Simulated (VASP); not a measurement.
Os4Ru3, 7 atoms in the cell. The cell holds a slab with vacuum, 7 atoms: a = 2.727 Å, b = 2.727 Å, c = 27.901 Å, α = 90.00°, β = 90.00°, γ = 120.00°. 

| Property | Result |
| --- | --- |
| Program | VASP 6.6.1 |
| Task | work function |
| Functional | revPBE |
| Potentials or basis | VASP PAW PBE potentials, release 64 (Os, Ru_pv) |
| Cutoff | 520 eV |
| k mesh | 8 × 8 × 1 |
| Occupations | fermi-dirac, width 0.05 eV |
| Spin | no spin polarisation |
| Dipole correction | yes |
| Further INCAR settings | ALGO = Fast; EDIFF = 1e-06 |

Potentials or basis: VASP PAW PBE potentials, release 64 (Os, Ru_pv).

Command:

```sh
$ cat potpaw_PBE.64/Os/POTCAR potpaw_PBE.64/Ru_pv/POTCAR > POTCAR
$ mpirun -np 1 vasp_std > vasp.out
```

Hardware: 1 thread of AMD EPYC 9R45 96-Core Processor (Zen 5) (shared host).

Q: Estimate the wall time of this run.

A: Wall time 120 s on 1 thread of AMD EPYC 9R45 96-Core Processor (Zen 5) (shared host), peak memory 0.28 GiB. Counts: scf iterations 35, k points 10.
